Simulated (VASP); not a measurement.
# Nb2Ru (Fmmm) in VASP: further runs, part 2 of 2

VASP 6.6.1.

## Step 3: Single point, PBEsol

This run uses another cell than the first one, of 16.11 Å³/atom.

Contents of INCAR:

```
PREC = Accurate
ENCUT = 520
EDIFF = 1E-7
ISMEAR = 0
SIGMA = 0.1
LREAL = False
LASPH = True
NELM = 100
ALGO = Normal
ISIF = 2
LWAVE = False
LCHARG = False
GGA = PS
NBANDS = 27
```

Contents of KPOINTS:

```
regular mesh
0
Gamma
  8 8 8
```

Contents of POSCAR:

```
Nb2Ru
1.0
    0.0000000000      2.2949729326      6.5535764614
    1.6068339710      0.0000000000      6.5535764614
    1.6068339710      2.2949729326      0.0000000000
Nb Ru
2 1
Direct
    0.3392537511      0.3392537511      0.6607462489
    0.6607462489      0.6607462489      0.3392537511
    0.0000000000      0.0000000000      0.0000000000
```

Potentials or basis: VASP PAW PBE potentials, release 64 (Nb_sv, Ru_pv).

Launch:

```console
cat potpaw_PBE.64/Nb_sv/POTCAR potpaw_PBE.64/Ru_pv/POTCAR > POTCAR
mpirun -np 1 vasp_std > vasp.out
```

OUTCAR:

```text
PREC = Accurate
   ENCUT = 520
   EDIFF = 1E-7
   ISMEAR = 0
   LREAL = False
   LASPH = True
   NELM = 100
   ISIF = 2
   GGA = PS

 ion  position               nearest neighbor table
   1  0.339  0.339  0.661-   3 2.65   3 2.65   2 2.84   2 2.84   3 3.12   3 3.12
   2  0.661  0.661  0.339-   3 2.65   3 2.65   1 2.84   1 2.84   3 3.12   3 3.12
   3  0.000  0.000  0.000-   2 2.65   2 2.65   1 2.65   1 2.65   1 3.12   2 3.12   2 3.12   1 3.12

  LATTYP: Found a face centered orthorhombic cell.
 ALAT       =     3.2136679420
 B/A-ratio  =     1.4282576632
 C/A-ratio  =     4.0785647924

  Lattice vectors:

 A1 = (   0.0000000000,   2.2949729326,   6.5535764614)
 A2 = (   1.6068339710,   0.0000000000,   6.5535764614)
 A3 = (   1.6068339710,   2.2949729326,   0.0000000000)

Analysis of symmetry for initial positions (statically):
=====================================================================
 Subroutine PRICEL returns:
 Original cell was already a primitive cell.

 Routine SETGRP: Setting up the symmetry group for a
 face centered orthorhombic supercell.

 Subroutine GETGRP returns: Found  8 space group operations
 (whereof  8 operations were pure point group operations)
 out of a pool of  8 trial point group operations.

The static configuration has the point symmetry D_2h.

Analysis of symmetry for dynamics (positions and initial velocities):
=====================================================================
 Subroutine PRICEL returns:
 Original cell was already a primitive cell.

 Routine SETGRP: Setting up the symmetry group for a
 face centered orthorhombic supercell.

 Subroutine GETGRP returns: Found  8 space group operations
 (whereof  8 operations were pure point group operations)
 out of a pool of  8 trial point group operations.

The dynamic configuration has the point symmetry D_2h.

 Subroutine INISYM returns: Found  8 space group operations
 (whereof  8 operations are pure point group operations),
 and found     1 'primitive' translations

[... 117 lines left out ...]
  volume/ion in A,a.u.               =      16.11       108.73
  Fermi-wavevector in a.u.,A,eV,Ry     =   1.537007  2.904522 32.142275  2.362391
  Thomas-Fermi vector in A             =   2.643576
   LORBIT       =      0    0 simple, 1 ext, 2 COOP (PROOUT), +10 PAW based schemes
   GGA     = PS    functional components
   LHFCALC =     F    Hartree Fock is set to
   AEXX    =    0.0000 exact exchange contribution
   IVDW    =     0    specifies the selected vdW correction
   LEPSILON=     F    determine dielectric tensor
   LRPA    =     F    only Hartree local field effects (RPA)
 non-spin polarized calculation
 Gauss-broadening in eV      SIGMA  =   0.10
  energy-cutoff  :      520.00
  volume of cell :       48.33
 maximum number of plane-waves:      1318
 NGX is ok and might be reduce to    54
   NGX = 25   NGY = 25   NGZ = 11

 number of electron      39.9999998 magnetization

 Free energy of the ion-electron system (eV)
  ---------------------------------------------------
  ext. energy  EPLUGINS =         0.00000000
  ---------------------------------------------------
  free energy    TOTEN  =       -32.29230612 eV

  energy without entropy =      -32.27668126  energy(sigma->0) =      -32.28449369

 E-fermi :  12.0407     XC(G=0): -13.2324

 val. band max:       12.0297271610   @ k =  -0.1250   0.1250   0.1250
 cond. band min:      12.0421211561   @ k =   0.5000  -0.3750   0.1250
 fundamental gap:      0.0123939951
 Fermi energy:        12.0406887054

 k-point     1 :       0.0000    0.0000    0.0000
  band No.  band energies     occupation
      1     -42.5373      2.00000
      2     -42.4055      2.00000
      3     -30.6895      2.00000
      4     -30.5344      2.00000
      5     -30.3015      2.00000
      6     -19.0384      2.00000
[... 709 lines left out ...]
     26      16.5448      0.00000
     27      16.7010      0.00000

 [... further k-points ...]

------------------------ aborting loop because EDIFF is reached ----------------------------------------

  FORCE on cell =-STRESS in cart. coord.  units (eV):
  Direction    XX          YY          ZZ          XY          YZ          ZX
  --------------------------------------------------------------------------------------
  -------------------------------------------------------------------------------------
  Total       -0.0960159     -0.0916626     -0.0701081      0.0000000      0.0000000      0.0000000
  in kB       -3.1827067     -3.0384044     -2.3239230      0.0000000      0.0000000      0.0000000
  external PRESSURE =      -2.8483447 kB  Pullay stress =       0.0000000 kB

 VOLUME and BASIS-vectors are now :
 -----------------------------------------------------------------------------
  energy-cutoff  :      520.00
  volume of cell :       48.33
      direct lattice vectors                 reciprocal lattice vectors
     0.000000000  2.294972933  6.553576461    -0.311170917  0.217867493  0.076294219
     1.606833971  0.000000000  6.553576461     0.311170917 -0.217867493  0.076294219
     1.606833971  2.294972933  0.000000000     0.311170917  0.217867493 -0.076294219

 POSITION                                       TOTAL-FORCE (eV/Angst)
 -----------------------------------------------------------------------------------
      1.60683      2.29497      4.44665         0.000000      0.000000     -0.011491
      1.60683      2.29497      8.66050         0.000000      0.000000      0.011491
      0.00000      0.00000      0.00000         0.000000      0.000000     -0.000000
 -----------------------------------------------------------------------------------
    total drift:                               -0.000000     -0.000000      0.000000

  FREE ENERGIE OF THE ION-ELECTRON SYSTEM (eV)
  ---------------------------------------------------
  free  energy   TOTEN  =       -32.2923061216 eV

  energy  without entropy=      -32.2766812614  energy(sigma->0) =      -32.28449369
```

OSZICAR:

```text
N       E                     dE             d eps       ncg     rms          rms(c)
DAV:   1     0.486311276826E+03    0.48631E+03   -0.22863E+04  5138   0.158E+03
DAV:   2    -0.174029153381E+01   -0.48805E+03   -0.47903E+03  5825   0.598E+02
DAV:   3    -0.324717005234E+02   -0.30731E+02   -0.29617E+02  9427   0.117E+02
DAV:   4    -0.341757819896E+02   -0.17041E+01   -0.16817E+01  7334   0.224E+01
DAV:   5    -0.342701491164E+02   -0.94367E-01   -0.94192E-01  8767   0.536E+00    0.172E+01
DAV:   6    -0.349993047218E+02   -0.72916E+00   -0.32608E+01  5914   0.266E+01    0.119E+01
DAV:   7    -0.326623376237E+02    0.23370E+01   -0.19915E+01  7003   0.231E+01    0.606E+00
DAV:   8    -0.322790755191E+02    0.38326E+00   -0.25503E+00  7003   0.864E+00    0.159E+00
DAV:   9    -0.322907069321E+02   -0.11631E-01   -0.12760E-01  8530   0.240E+00    0.102E+00
DAV:  10    -0.322925911079E+02   -0.18842E-02   -0.29538E-02  6335   0.124E+00    0.197E-01
DAV:  11    -0.322924026027E+02    0.18851E-03   -0.42114E-03  7550   0.457E-01    0.834E-02
DAV:  12    -0.322923132516E+02    0.89351E-04   -0.60073E-04  7312   0.146E-01    0.509E-02
DAV:  13    -0.322923119463E+02    0.13053E-05   -0.37507E-05  6975   0.478E-02    0.386E-02
DAV:  14    -0.322923075042E+02    0.44422E-05   -0.12570E-05  7607   0.292E-02    0.164E-02
DAV:  15    -0.322923062400E+02    0.12641E-05   -0.48556E-06  7482   0.137E-02    0.366E-03
DAV:  16    -0.322923060683E+02    0.17173E-06   -0.51269E-07  5072   0.525E-03    0.216E-03
DAV:  17    -0.322923061216E+02   -0.53330E-07   -0.88961E-08  3315   0.335E-03
   1 F= -.32292306E+02 E0= -.32284494E+02  d E =-.156249E-01
```

stdout:

```text
POSCAR found type information on POSCAR NbRu
 POSCAR found :  2 types and       3 ions
 scaLAPACK will be used
 -----------------------------------------------------------------------------
|                                                                             |
|                                                                             |
|     You enforced a specific xc type in the INCAR file but a different       |
|     I HOPE YOU KNOW WHAT YOU ARE DOING!                                     |
|                                                                             |
 -----------------------------------------------------------------------------

 LDA part: xc-table for (Slater+PW92), standard interpolation
 POSCAR, INCAR and KPOINTS ok, starting setup
 FFT: planning ... GRIDC
 FFT: planning ... GRID_SOFT
 FFT: planning ... GRID
 WAVECAR not read
 entering main loop
```

It took 2.4 min on 1 thread of AMD EPYC 9R45 (Zen 5), shared host; peak memory 0.28 GiB.

Results:

* Free energy: -32.2923 eV
* Pressure: -0.3 GPa
* Largest force: 0.011 eV/Å
* Band gap on the k mesh: zero (bands 20 and 21 overlap by 1.78 eV)

Forces on the atoms (eV/Å):
```
Nb   0.000  0.000 -0.011
Nb   0.000  0.000  0.011
Ru   0.000  0.000  0.000
```

Levels at points of the mesh, in eV from the Fermi level:
```
           k point  band 16  band 17  band 18  band 19  band 20  band 21  band 22  band 23  band 24  band 25
(0.00, 0.00, 0.00)    -2.00    -1.64    -1.37    -0.70    -0.27    -0.24     0.60     0.86     2.76     2.92
(0.50, 0.00, 0.00)    -2.69    -2.03    -0.91    -0.47    -0.03     0.49     2.02     2.84     3.07     3.46
(0.50, 0.50, 0.00)    -1.66    -1.47    -1.18    -0.70    -0.35    -0.25    -0.24     1.21     2.30     2.62
(0.50, 0.00, 0.50)    -3.58    -3.51     0.58     1.38     1.39     1.61     2.07     2.87     2.96     3.07
(0.00, 0.50, 0.50)    -2.98    -1.43    -1.38    -0.89    -0.04     1.38     1.63     4.24     4.99     5.93
```

Caveat: the PAW data sets were made with another functional, which shifts forces and pressure a little.

## Step 4: Relaxation of cell and atoms, PBEsol

Contents of INCAR:

```
PREC = Accurate
ENCUT = 600
EDIFF = 1E-6
ISMEAR = 0
SIGMA = 0.1
LREAL = False
LASPH = True
NELM = 100
ALGO = Normal
ISIF = 3
LWAVE = False
LCHARG = False
GGA = PS
IBRION = 2
NSW = 100
EDIFFG = -0.05
```

Contents of KPOINTS:

```
Automatic mesh
0
Gamma
  8 8 8
```

Contents of POSCAR:

```
Nb2Ru
1.0
    0.0000000000      2.3296540000      6.6221880000
    1.6437660000      0.0000000000      6.6221880000
    1.6437660000      2.3296540000      0.0000000000
Nb Ru
2 1
Direct
    0.3395950000      0.3395950000      0.6604050000
    0.6604050000      0.6604050000      0.3395950000
    0.0000000000      0.0000000000      0.0000000000
```

Potentials or basis: VASP PAW PBE potentials, release 64 (Nb_sv, Ru_pv).

Launch:

```console
cat potpaw_PBE.64/Nb_sv/POTCAR potpaw_PBE.64/Ru_pv/POTCAR > POTCAR
mpirun -np 1 vasp_std > vasp.out
```

OUTCAR:

```text
PREC = Accurate
   ENCUT = 600
   EDIFF = 1E-6
   ISMEAR = 0
   LREAL = False
   LASPH = True
   NELM = 100
   ISIF = 3
   GGA = PS
   IBRION = 2
   NSW = 100
   EDIFFG = -0.05

 ion  position               nearest neighbor table
   1  0.340  0.340  0.660-   3 2.69   3 2.69   2 2.89   2 2.89   3 3.15   3 3.15
   2  0.660  0.660  0.340-   3 2.69   3 2.69   1 2.89   1 2.89   3 3.15   3 3.15
   3  0.000  0.000  0.000-   2 2.69   2 2.69   1 2.69   1 2.69   1 3.15   2 3.15   2 3.15   1 3.15

  LATTYP: Found a face centered orthorhombic cell.
 ALAT       =     3.2875320000
 B/A-ratio  =     1.4172662046
 C/A-ratio  =     4.0286683141

  Lattice vectors:

 A1 = (   0.0000000000,   2.3296540000,   6.6221880000)
 A2 = (   1.6437660000,   0.0000000000,   6.6221880000)
 A3 = (   1.6437660000,   2.3296540000,   0.0000000000)

[... 367 lines left out ...]
  ---------------------------------------------------
  free energy    TOTEN  =       -32.29423906 eV

  energy without entropy =      -32.27870751  energy(sigma->0) =      -32.28647328

 E-fermi :  12.0674     XC(G=0): -13.2408

 val. band max:       12.0492824073   @ k =   0.5000   0.2500   0.2500
 cond. band min:      12.0686904115   @ k =   0.0000   0.5000   0.5000
 fundamental gap:      0.0194080042
 Fermi energy:        12.0673760196

 k-point     1 :       0.0000    0.0000    0.0000
  band No.  band energies     occupation
      1     -42.5116      2.00000
      2     -42.3801      2.00000
      3     -30.6670      2.00000
      4     -30.5056      2.00000
      5     -30.2705      2.00000
      6     -19.0121      2.00000
[... 637 lines left out ...]
     23      14.4488      0.00000
     24      14.8533      0.00000

 [... further k-points ...]

------------------------ aborting loop because EDIFF is reached ----------------------------------------

  FORCE on cell =-STRESS in cart. coord.  units (eV):
  Direction    XX          YY          ZZ          XY          YZ          ZX
  --------------------------------------------------------------------------------------
  -------------------------------------------------------------------------------------
  Total       -0.0560360      0.0770095      0.1495263      0.0000000      0.0000000      0.0000000
  in kB       -1.8604399      2.5567768      4.9643935      0.0000000      0.0000000      0.0000000
  external PRESSURE =       1.8869101 kB  Pullay stress =       0.0000000 kB
[... 18 lines left out ...]
  FREE ENERGIE OF THE ION-ELECTRON SYSTEM (eV)
  ---------------------------------------------------
  free  energy   TOTEN  =       -32.2942390556 eV

  energy  without entropy=      -32.2787075063  energy(sigma->0) =      -32.28647328

 reached required accuracy - stopping structural energy minimisation
```

It took 12 min on 1 thread of AMD EPYC 9R45 (Zen 5), shared host; peak memory 0.34 GiB.

Results:

| Quantity | Value |
| --- | --- |
| Free energy | -32.2942 eV |
| Relaxed volume | 16.09 Å³/atom |
| Relaxed cell | a = 6.920 Å, b = 6.726 Å, c = 2.802 Å, α = 82.06°, β = 74.30°, γ = 23.64° |
| Space group after relaxing (to 0.1 Å) | Fmmm (No. 69) |
| Energy gained by relaxing | 26.5 meV/atom |
| Ionic steps | 6 |
| Pressure after relaxing | 0.2 GPa |
| Largest force after relaxing | 0.032 eV/Å |
| Band gap on the k mesh | zero (bands 20 and 21 overlap by 1.77 eV) |

Forces on the atoms (eV/Å):
```
Nb   0.000  0.000 -0.032
Nb   0.000  0.000  0.032
Ru   0.000  0.000  0.000
```

Stress tensor (GPa, compression positive):
```
-0.19  0.00  0.00
 0.00  0.26  0.00
 0.00  0.00  0.50
```

The path:
```
step  energy change (eV)  largest force (eV/Å)  pressure (GPa)  volume (Å³)
   1              0.0000                0.0983          -10.11        50.72
   2              0.3806                0.6287           31.85        43.29
   3             -0.0784                0.0608           -0.49        48.42
   4             -0.0785                0.0672           -0.07        48.34
   5             -0.0785                0.0711            0.16        48.29
   6             -0.0794                0.0316            0.19        48.26
```

Final structure:
```yaml
crystal:
  lattice:
    - [0.00000, 2.29063, 6.52952]
    - [1.61323, 0.00000, 6.52952]
    - [1.61323, 2.29063, 0.00000]
  atoms:
    - { symbol: Nb, position: [0.33947, 0.33947, 0.66053] }
    - { symbol: Nb, position: [0.66053, 0.66053, 0.33947] }
    - { symbol: Ru, position: [0.00000, 0.00000, 0.00000] }
```

Caveat: the PAW data sets were made with another functional, which shifts forces and pressure a little; the relaxation stopped at a loose force limit of 0.05 eV/Å, so its end isn't a converged minimum.

## Step 5: Overview

| task | cell | k mesh | cutoff (eV) | gap on the mesh (eV) | pressure (GPa) | largest force (eV/Å) |
| --- | --- | --- | --- | --- | --- | --- |
| single point | a = 7.020, b = 6.823, c = 2.851 Å, angles 82.0, 74.3, 23.7°, 3 atoms, atomic positions A | 6 × 6 × 6 | 520 | none | -9.8 | 0.20 |
| single point | a = 6.944, b = 6.748, c = 2.802 Å, angles 82.2, 74.3, 23.6°, 3 atoms, atomic positions B | 8 × 8 × 8 | 520 | none | -0.3 | 0.01 |
| relaxation of cell and atoms | relaxed from a = 7.020, b = 6.823, c = 2.851 Å, angles 82.0, 74.3, 23.7°, 3 atoms, atomic positions A | 8 × 8 × 8 | 600 | none | 0.2 | 0.03 |

Alike in all rows: level PBEsol; potentials or basis VASP PAW PBE potentials, release 64 (Nb_sv, Ru_pv); no spin polarisation; smearing gaussian 0.1 eV.

Caveats: some runs use coarse meshes; the PAW data sets were made with another functional, which shifts forces and pressure a little; the relaxation stopped at a loose force limit of 0.05 eV/Å, so its end isn't a converged minimum (at least some runs).

Absolute energies hang on the potentials; compare differences alone.
